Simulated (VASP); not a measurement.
# Rb4Be8B4O12F7 (a cell with a defect) in VASP: further runs, part 2 of 4

VASP 6.6.1.

## Step 3: Single point, PBE

INCAR

```
SYSTEM = Rb4Be8B4O12F7
PREC = Accurate
ENCUT = 520
EDIFF = 1E-6
ISMEAR = -1
SIGMA = 0.05
LREAL = Auto
LASPH = .True.
NELM = 60
ALGO = Normal
ISIF = 2
LWAVE = .False.
LCHARG = .False.
GGA = PE
NBANDS = 116
```

KPOINTS

```
regular mesh
0
Gamma
  1 1 1
  0 0 0
```

POSCAR

```
Rb4Be8B4O12F7
1.0
   -4.5618050000     -2.6337600000      6.9578660000
    4.5618050000     -2.6337600000      6.9578660000
    0.0000000000      5.2675190000      6.9578660000
Rb Be B O F
4 8 4 12 7
Direct
    0.0174069476     -0.0187629457      0.0010685536
    0.4602503992      0.5031720059      0.0263925756
    0.4897374332      0.0290645197      0.4812891670
    0.0230681353      0.4763755432      0.4873100187
    0.2037999210      0.2041287382      0.1917954516
    0.8214388923      0.7895436228      0.8253679406
    0.6548052862      0.6622146340      0.1588061448
    0.2998971984      0.3109016144      0.8182025506
    0.7050146282      0.1765176845      0.6913206281
    0.2726184153      0.8210855243      0.3163260897
    0.2086676731      0.6868336622      0.6941096172
    0.8155188811      0.3238275440      0.2958062497
    0.4969707740      0.4858786734      0.5001196124
   -0.0115117103     -0.0041681259      0.5075260430
    0.0102121399      0.5194184738      0.0090402949
    0.4934348187      0.0020722988      0.0147786512
    0.4769006095      0.6406296597      0.3394969286
    0.6408576906      0.3394638344      0.4919833454
    0.3477072395      0.4961134077      0.6532906797
   -0.0041524613      0.1658460371      0.3627632045
    0.1367501571      0.8525852267      0.5083364598
    0.8389559054     -0.0171964291      0.6532329999
    0.0156192099      0.6540507079      0.8556684547
    0.1674387596      0.3665266207      0.0092902674
    0.8466881354      0.5234388953      0.1701153367
    0.4866571053      0.1425389328      0.8611172275
    0.6561046484      0.8415794769      0.0229976469
    0.3459598395      0.0037488068      0.1632359835
    0.2927015501      0.2414060651      0.2860001592
    0.7476526164      0.7122718845      0.7621217415
    0.2089981002      0.2604251121      0.7417814876
    0.7832723519      0.2651221899      0.7351695567
    0.2191814770      0.7608530303      0.2099424196
    0.3038380099      0.7461848441      0.7532024453
    0.7695284256      0.2914501211      0.1684213872
```

Potentials or basis: VASP PAW PBE potentials, release 64 (Rb_sv, Be, B, O, F).

Started as:

```bash
cat potpaw_PBE.64/Rb_sv/POTCAR potpaw_PBE.64/Be/POTCAR potpaw_PBE.64/B/POTCAR potpaw_PBE.64/O/POTCAR potpaw_PBE.64/F/POTCAR > POTCAR
mpirun -np 1 vasp_gam > vasp.out
```

OUTCAR:

```text
SYSTEM = Rb4Be8B4O12F7
   PREC = Accurate
   ENCUT = 520
   EDIFF = 1E-6
   ISMEAR = -1
   LREAL = Auto
   LASPH = .True.
   NELM = 60
   ISIF = 2
   GGA = PE

 ion  position               nearest neighbor table
   1  0.017  0.981  0.001-  33 2.60  31 3.02  35 3.09  34 3.10  32 3.19  23 3.62  10 3.71  27 3.77
                            28 3.83  11 3.85   6 3.92   8 3.95   9 3.99  12 4.09   2 4.21   4 4.52
   2  0.460  0.503  0.026-  34 2.79  29 2.80  33 2.82  35 2.94  30 3.17  24 3.35   7 3.39  32 3.42
                            17 3.52   5 3.59  11 3.76  19 3.84  10 3.91   8 3.91  15 3.93  12 4.06
   3  0.490  0.029  0.481-  29 2.49  34 3.03  31 3.14  30 3.45  35 3.47  18 3.56  28 3.65   5 3.70
                            22 3.77  26 3.85  11 3.98   8 3.99   9 4.00  12 4.00   4 4.17   2 4.24
   4  0.023  0.476  0.487-  31 2.80  29 2.82  32 2.87  33 3.10  30 3.24  20 3.47  25 3.53   5 3.64
                            19 3.81  12 3.85  10 3.87   9 3.95   8 3.95   2 4.10   3 4.17   1 4.52
   5  0.204  0.204  0.192-  29 1.56  24 1.63  28 1.68  20 1.81   2 3.59   4 3.64   3 3.70
   6  0.821  0.790  0.825-  30 1.49  23 1.63  22 1.69  27 1.77   1 3.92
   7  0.655  0.662  0.159-  27 1.48  25 1.58  17 1.65   2 3.39
   8  0.300  0.311  0.818-  31 1.53  19 1.68  24 1.68  26 1.68   2 3.91   1 3.95   4 3.95   3 3.99
[... 15 lines left out ...]
  22  0.839  0.983  0.653-  14 1.35   9 1.64   6 1.69   3 3.77
  23  0.016  0.654  0.856-  15 1.32   6 1.63  11 1.68   1 3.62
  24  0.167  0.367  0.009-  15 1.42   5 1.63   8 1.68   2 3.35
  25  0.847  0.523  0.170-  15 1.48   7 1.58  12 1.65   4 3.53
  26  0.487  0.143  0.861-  16 1.35   8 1.68   9 1.86   3 3.85
  27  0.656  0.842  0.023-   7 1.48  16 1.48   6 1.77   1 3.77
  28  0.346  0.004  0.163-  16 1.35   5 1.68  10 1.72   3 3.65   1 3.83
  29  0.293  0.241  0.286-   5 1.56   3 2.49   2 2.80   4 2.82
  30  0.748  0.712  0.762-   6 1.49   2 3.17   4 3.24   3 3.45
  31  0.209  0.260  0.742-   8 1.53   4 2.80   1 3.02   3 3.14
  32  0.783  0.265  0.735-   9 1.48   4 2.87   1 3.19   2 3.42
  33  0.219  0.761  0.210-  10 1.55   1 2.60   2 2.82   4 3.10
  34  0.304  0.746  0.753-  11 1.50   2 2.79   3 3.03   1 3.10
  35  0.770  0.291  0.168-  12 1.51   2 2.94   1 3.09   3 3.47

  LATTYP: Found a trigonal (rhomboedric) cell.
 ALAT       =     8.7268926709
 COS(alpha) =     0.4535074586

  Lattice vectors:

 A1 = (  -4.5618050000,  -2.6337600000,   6.9578660000)
 A2 = (   4.5618050000,  -2.6337600000,   6.9578660000)
 A3 = (   0.0000000000,   5.2675190000,   6.9578660000)

Analysis of symmetry for initial positions (statically):
[... 205 lines left out ...]
 number of electron     185.0000012 magnetization

 Free energy of the ion-electron system (eV)
  ---------------------------------------------------
  ext. energy  EPLUGINS =         0.00000000
  ---------------------------------------------------
  free energy    TOTEN  =      -225.91707203 eV

  energy without entropy =     -225.84775731  energy(sigma->0) =     -225.88241467

 E-fermi :   3.4981     XC(G=0):  -8.3063

 val. band max:       -1.5586688778   @ k =   0.0000   0.0000   0.0000
 cond. band min:       3.4981295703   @ k =   0.0000   0.0000   0.0000
 fundamental gap:      5.0567984482
 Fermi energy:         3.4981295703

 k-point     1 :       0.0000    0.0000    0.0000
  band No.  band energies     occupation
      1     -25.0817      2.00000
      2     -25.0466      2.00000
      3     -24.9751      2.00000
      4     -24.9558      2.00000
      5     -22.3789      2.00000
      6     -22.2348      2.00000
[... 96 lines left out ...]
    103       6.9424      0.00000
    104       7.2405      0.00000
 [bands above 104 left out]

------------------------ aborting loop because EDIFF is reached ----------------------------------------

  FORCE on cell =-STRESS in cart. coord.  units (eV):
  Direction    XX          YY          ZZ          XY          YZ          ZX
  --------------------------------------------------------------------------------------
  -------------------------------------------------------------------------------------
  Total       -5.0023803     -8.1304871      5.0984920     -2.9803533     -1.0255328      1.1449276
  in kB      -15.9789087    -25.9708985     16.2859147     -9.5200265     -3.2758196      3.6571978
  external PRESSURE =      -8.5546308 kB  Pullay stress =       0.0000000 kB

 VOLUME and BASIS-vectors are now :
 -----------------------------------------------------------------------------
  energy-cutoff  :      520.00
  volume of cell :      501.58
      direct lattice vectors                 reciprocal lattice vectors
    -4.561805000 -2.633760000  6.957866000    -0.109605737 -0.063280894  0.047907406
     4.561805000 -2.633760000  6.957866000     0.109605737 -0.063280894  0.047907406
     0.000000000  5.267519000  6.957866000     0.000000000  0.126561788  0.047907415

 POSITION                                       TOTAL-FORCE (eV/Angst)
 -----------------------------------------------------------------------------------
      4.39680     -2.62456      6.95587         0.530118     -0.394575     -0.073052
      0.19580     -2.39840      6.88700        -0.337527     -0.473742     -0.016019
     -2.10150      1.16880      6.95850        -0.652363      0.525605      0.483357
      2.06790      1.25150      6.86570         0.287764      0.359048      0.124890
      0.00150     -0.06410      4.17280        -0.221277      1.299124     -0.078954
     -0.14550      0.10470     16.95180         1.055464     -0.689122     -0.387540
[... 27 lines left out ...]
      2.01790      1.20200     12.54660         0.478089     -0.095494      0.570698
     -2.18090     -1.90720      8.55400        -0.222303      0.396766     -0.930142
 -----------------------------------------------------------------------------------
    total drift:                                0.008676     -0.005589      0.009101

  FREE ENERGIE OF THE ION-ELECTRON SYSTEM (eV)
  ---------------------------------------------------
  free  energy   TOTEN  =      -225.9170720323 eV

  energy  without entropy=     -225.8477573142  energy(sigma->0) =     -225.88241467
```

OSZICAR:

```text
N       E                     dE             d eps       ncg     rms          rms(c)
DAV:   1     0.200195916815E+04    0.20020E+04   -0.10743E+05   232   0.156E+03
DAV:   2    -0.490678007717E+02   -0.20510E+04   -0.19810E+04   308   0.389E+02
DAV:   3    -0.239812063970E+03   -0.19074E+03   -0.18949E+03   272   0.136E+02
DAV:   4    -0.247457816448E+03   -0.76458E+01   -0.76252E+01   304   0.256E+01
DAV:   5    -0.247652533352E+03   -0.19472E+00   -0.19462E+00   352   0.364E+00    0.280E+01
DAV:   6    -0.226712076635E+03    0.20940E+02   -0.83360E+01   264   0.295E+01    0.104E+01
DAV:   7    -0.226220943919E+03    0.49113E+00   -0.41893E+00   288   0.612E+00    0.617E+00
DAV:   8    -0.225908286596E+03    0.31266E+00   -0.93205E-01   272   0.356E+00    0.129E+00
DAV:   9    -0.225907026471E+03    0.12601E-02   -0.15367E-01   304   0.118E+00    0.468E-01
DAV:  10    -0.225914776167E+03   -0.77497E-02   -0.23951E-02   288   0.528E-01    0.206E-01
DAV:  11    -0.225916123889E+03   -0.13477E-02   -0.34030E-03   336   0.256E-01    0.102E-01
DAV:  12    -0.225916975366E+03   -0.85148E-03   -0.12661E-03   248   0.128E-01    0.340E-02
DAV:  13    -0.225917049977E+03   -0.74611E-04   -0.18956E-04   304   0.541E-02    0.186E-02
DAV:  14    -0.225917068797E+03   -0.18820E-04   -0.53040E-05   248   0.256E-02    0.928E-03
DAV:  15    -0.225917071241E+03   -0.24439E-05   -0.90338E-06   272   0.127E-02    0.453E-03
DAV:  16    -0.225917072032E+03   -0.79134E-06   -0.75210E-06   232   0.113E-02
   1 F= -.22591707E+03 E0= -.22588241E+03  d E =-.693147E-01
```

Wall time 2 min (1 thread of Intel Xeon Platinum 8488C (Sapphire Rapids), shared host); peak memory 0.69 GiB.

What came out:

* Free energy: -225.9171 eV
* Pressure: -0.9 GPa
* Largest force: 3.043 eV/Å
* Band gap on the k mesh: none (metal or under the smearing width)

Forces in eV/Å, atoms in the order of the input:
```
Rb   0.530 -0.395 -0.073
Rb  -0.338 -0.474 -0.016
Rb  -0.652  0.526  0.483
Rb   0.288  0.359  0.125
Be  -0.221  1.299 -0.079
Be   1.055 -0.689 -0.388
Be  -0.105  2.095  0.974
Be  -0.139 -0.422  0.040
Be   0.921  0.021 -0.994
Be  -1.237 -0.824  0.230
Be   0.105 -0.261 -0.581
Be  -0.457  0.786  0.290
B    2.502 -0.733 -0.501
B    1.997 -1.787  0.752
B   -1.138  2.666 -0.070
B   -1.700 -0.060 -0.248
O   -0.791 -0.208  0.323
O   -2.129  0.076  0.144
O   -0.084  0.235  0.209
O   -0.540  0.226 -0.626
O   -3.008 -0.447 -0.111
O    1.397  0.893  0.757
O    1.464 -1.345  0.221
O    0.572  0.888  0.013
O   -1.298 -1.752  0.211
O   -0.288 -1.875  0.565
O    1.898 -1.842 -0.328
O    0.671  1.417 -0.241
F    0.804 -0.446 -0.220
F   -0.217  0.504 -0.734
F   -0.228  0.422 -0.289
F   -0.071  0.338  0.378
F    0.183  0.509  0.144
F    0.478 -0.095  0.571
F   -0.222  0.397 -0.930
```

Stress tensor (GPa, compression positive):
```
-1.60 -0.95  0.37
-0.95 -2.60 -0.33
 0.37 -0.33  1.63
```

Levels at points of the mesh, in eV from the Fermi level:
```
           k point  band 90  band 91  band 92  band 93  band 94  band 95  band 96  band 97
(0.00, 0.00, 0.00)    -5.27    -5.09    -5.06     0.00     1.71     2.03     2.18     2.43
```

Caveat: an odd number of electrons without spin polarisation forces a metal; a magnetic or distorted state may lie lower.

## Step 4: Single point, PBE

INCAR

```
ALGO = Fast
EDIFF = 1E-6
ENCUT = 520
GGA = PE
ISIF = 2
ISMEAR = -1
LASPH = True
LCHARG = False
LREAL = Auto
LWAVE = False
NBANDS = 116
NELM = 100
PREC = Accurate
SIGMA = 0.05
```

KPOINTS

```
k-points
0
Gamma
  1 1 1
```

POSCAR

```
Rb4Be8B4O12F7
1.0
   -4.5618050000     -2.6337600000      6.9578660000
    4.5618050000     -2.6337600000      6.9578660000
    0.0000000000      5.2675190000      6.9578660000
Rb Be B O F
4 8 4 12 7
Direct
    0.0243700016     -0.0229796769     -0.0032155970
    0.4432785260      0.5041973947      0.0357709542
    0.4878592190      0.0396375172      0.4776821505
    0.0322115413      0.4639923825      0.4849877231
    0.1900208527      0.1890124799      0.2133609447
    0.8090806018      0.7968924438      0.8226164098
    0.6614348211      0.6741052443      0.1994851851
    0.3142514735      0.3076312870      0.8092025751
    0.6896216768      0.1763818517      0.6799302391
    0.3051000323      0.8174849326      0.2950192258
    0.2004171088      0.6904424387      0.6870236713
    0.8262932385      0.3022901301      0.3123325674
    0.4998808433      0.4645658747      0.4878807629
   -0.0010347850     -0.0184182549      0.5191752249
    0.0067891784      0.5284905664      0.0163261643
    0.4980574682      0.0167567550     -0.0034936545
    0.4822123161      0.6255985416      0.3345423006
    0.6484795428      0.3175359799      0.4816409857
    0.3649038539      0.4835411038      0.6423138468
    0.0031656442      0.1542900346      0.3703642016
    0.1655370239      0.8441061429      0.4973418771
    0.8326018341     -0.0170399195      0.6447996387
    0.0054812750      0.6833269961      0.8704772915
    0.1577600743      0.3676550610      0.0314222629
    0.8499436471      0.5346517834      0.1748625987
    0.5194159185      0.1677349501      0.8472851207
    0.6411376871      0.8509230681      0.0071057996
    0.3473032409      0.0054210255      0.1526318299
    0.2762303863      0.2519198338      0.2838947374
    0.7470352701      0.6935038281      0.7806016941
    0.1903363180      0.2624130508      0.7616172201
    0.7696812024      0.2684322451      0.7396730175
    0.2070669843      0.7673495918      0.2234219566
    0.3004046544      0.7634012095      0.7384708687
    0.7789309391      0.3027816956      0.1573741773
```

Started as:

```bash
cat potpaw_PBE.64/Rb_sv/POTCAR potpaw_PBE.64/Be/POTCAR potpaw_PBE.64/B/POTCAR potpaw_PBE.64/O/POTCAR potpaw_PBE.64/F/POTCAR > POTCAR
mpirun -np 1 vasp_gam > vasp.out
```

It took 2.8 min on 1 thread of Intel Xeon Platinum 8488C (Sapphire Rapids), shared host; peak memory 0.73 GiB.

Results (log left out):

* Free energy: -225.1554 eV
* Pressure: -2.1 GPa
* Largest force: 3.603 eV/Å
* Band gap on the k mesh: none (metal or under the smearing width)

Forces in eV/Å, atoms in the order of the input:
```
Rb   0.652 -0.341 -0.162
Rb  -0.417 -0.790  0.172
Rb  -0.615  0.406  0.190
Rb   0.677  0.560  0.173
Be   0.191 -0.537  0.033
Be   0.388  0.292  0.149
Be   0.681 -1.281 -0.478
Be   0.785  0.334  0.360
Be  -0.241 -1.121  1.960
Be  -0.216  0.699 -0.491
Be  -0.555 -0.276  1.141
Be   0.496 -1.490 -0.942
B    2.135 -1.283  0.660
B    0.779 -2.985 -0.071
B   -0.859  1.896  0.222
B   -1.863  1.151  0.061
O   -0.765 -0.506  0.544
O   -0.638  0.733  0.143
O    1.319  1.890  0.012
O   -0.668  0.890 -0.610
O    1.012  1.275 -0.300
O   -0.754  0.481  0.597
O   -0.779 -0.987 -0.759
O    1.048 -1.354 -0.944
O   -1.378 -0.169  0.327
O    1.615  2.424 -2.121
O    0.125  0.047  0.535
O    0.808 -0.669  0.206
F   -0.234  0.173  0.545
F   -0.352 -0.068 -0.861
F   -0.877  0.068  0.627
F   -0.572 -0.613 -0.513
F   -0.187  0.163 -0.129
F   -0.037  0.183 -0.201
F   -0.704  0.809 -0.072
```

Stress tensor (GPa, compression positive):
```
-3.82  0.57 -0.21
 0.57 -2.80 -0.29
-0.21 -0.29  0.44
```

Levels at points of the mesh, in eV from the Fermi level:
```
           k point  band 90  band 91  band 92  band 93  band 94  band 95  band 96  band 97
(0.00, 0.00, 0.00)    -4.91    -4.86    -4.78     0.00     1.81     2.03     2.29     2.36
```

Caveat: an odd number of electrons without spin polarisation forces a metal; a magnetic or distorted state may lie lower.

(Part 2 of 4 ends here.)
